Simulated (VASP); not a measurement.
Be3Ir:

```
Be Ir
1.0
     0.00000   -3.26322    0.00000
    -3.26322    0.00000    0.00000
     0.00000    0.00000   -7.25114
Be Ir
6 2
Direct
  0.10011 0.57517 0.23846
  0.39989 0.92483 0.76154
  0.41242 0.95709 0.24877
  0.08758 0.54291 0.75123
  0.51549 0.55716 0.99371
  0.98451 0.94284 0.50629
  0.55866 0.59324 0.54584
  0.94134 0.90676 0.95416
```

The cell comes from a database or a generator and needn't be the stable form of this composition.

The cell isn't the ideal one: a zone-boundary wave of random shape, sigma 0.25 Å.

* Program: VASP 6.6.1
* Task: relaxation of the atoms
* Functional: PBEsol
* Potentials or basis: VASP PAW PBE potentials, release 64 (Be, Ir)
* Cutoff: 520 eV
* k mesh: 8 × 8 × 4
* Occupations: methfessel-paxton, width 0.1 eV
* Spin: no spin polarisation

At the start: pressure 41.9 GPa; volume 9.65 Å³/atom.

Problem. Where does the relaxation end?

Solution. Over 15 steps the energy falls by 1198.5 meV/atom; space group I4/mmm (No. 139, to 0.05 Å).

The path:
```csv
step,energy change (eV),largest force (eV/Å),pressure (GPa)
1,0.0000,10.5828,41.86
2,-8.4640,3.2311,4.79
3,-8.6078,2.6839,2.57
4,-8.6345,2.6550,2.78
5,-9.4217,0.8266,-1.48
6,-9.4648,0.8759,-1.68
7,-9.5479,0.3322,-2.07
8,-9.5632,0.3648,-2.12
9,-9.5775,0.1455,-2.19
10,-9.5805,0.1745,-2.21
11,-9.5863,0.0778,-2.25
12,-9.5874,0.0899,-2.25
13,-9.5882,0.0238,-2.26
14,-9.5882,0.0210,-2.26
15,-9.5884,0.0130,-2.26
```

Final structure:
```
CELL_PARAMETERS angstrom
0.00000 -3.26322 0.00000
-3.26322 0.00000 0.00000
0.00000 0.00000 -7.25114
ATOMIC_POSITIONS crystal
Be 0.00000 0.49966 0.25027
Be 0.50004 0.00045 0.75016
Be 0.49990 0.99978 0.25014
Be 0.00008 0.50020 0.75028
Be 0.49980 0.49996 0.99983
Be 0.00025 0.00004 0.49867
Ir 0.50013 0.49988 0.50033
Ir 0.99980 0.00003 0.00031
```

Caveat: the PAW data sets were made with another functional, which shifts forces and pressure a little.

Timing: the PBEsol relaxation behind this (8 atoms in its input) needed 17 min of wall time on one MPI rank of AMD EPYC 9R45 (Zen 5). Launch command: `mpirun -np 1 vasp_std > vasp.out`. The host was shared with other jobs.
